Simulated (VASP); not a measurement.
A run of VASP 6.6.1:

Contents of POSCAR:

```
Sb2Ru                                   
1.0
    5.9564499266      0.0000000000      0.0000000000
    0.0000000000      6.6605932872      0.0000000000
    0.0000000000      0.0000000000      3.1760563629
  Sb              Ru            
     4     2
Direct
     0.1824367167517425    0.3570493799637419    0.0000000000000000
     0.8175632832482576    0.6429506200362580    1.0000000000000000
     0.6824367167517424    0.1429506200362581    0.5000000000000000
     0.3175632832482575    0.8570493799637420    0.5000000000000000
     0.0000000000000000    0.0000000000000000    0.0000000000000000
     0.5000000000000000    0.5000000000000000    0.5000000000000000
```

INCAR.step1

```
PREC = Accurate ; ENCUT = 520
EDIFF = 1E-7 ; ISMEAR = 1
SIGMA = 0.1 ; LREAL = F
LASPH = T ; NELM = 80
ALGO = Normal ; ISIF = 2
LWAVE = F ; LCHARG = T
LMAXMIX = 4 ; GGA = PS
KPAR = 4
```

The input KPOINTS.step1:

```
regular mesh
0
Gamma
  6 6 12
```

Contents of INCAR.step2:

```
PREC = Accurate ; ENCUT = 520
EDIFF = 1E-7 ; ISMEAR = -5
SIGMA = 0.1 ; LREAL = F
LASPH = T ; NELM = 80
ALGO = Normal ; ISIF = 2
LWAVE = F ; LCHARG = F
LMAXMIX = 4 ; GGA = PS
LORBIT = 10 ; KPAR = 4
NEDOS = 2001 ; ICHARG = 11
```

Contents of KPOINTS.step2:

```
regular mesh
0
Gamma
  9 9 18
```

Potentials or basis: VASP PAW PBE potentials, release 64 (Sb, Ru_pv).

Command:

```sh
$ cat potpaw_PBE.64/Sb/POTCAR potpaw_PBE.64/Ru_pv/POTCAR > POTCAR
$ cp INCAR.step1 INCAR
$ cp KPOINTS.step1 KPOINTS
$ mpirun -np 4 vasp_std > vasp.out
$ cp INCAR.step2 INCAR
$ cp KPOINTS.step2 KPOINTS
$ mpirun -np 4 vasp_std > vasp.out
```

Hardware: 4 MPI ranks on Intel(R) Xeon(R) 6975P-C (Granite Rapids) (shared host).

Task: How long does it take, and how much memory?

Result: Run time: 87 s on 4 MPI ranks on Intel(R) Xeon(R) 6975P-C (Granite Rapids) (shared host), peak memory 0.77 GiB a rank. Counts: scf iterations 9, k points 250.
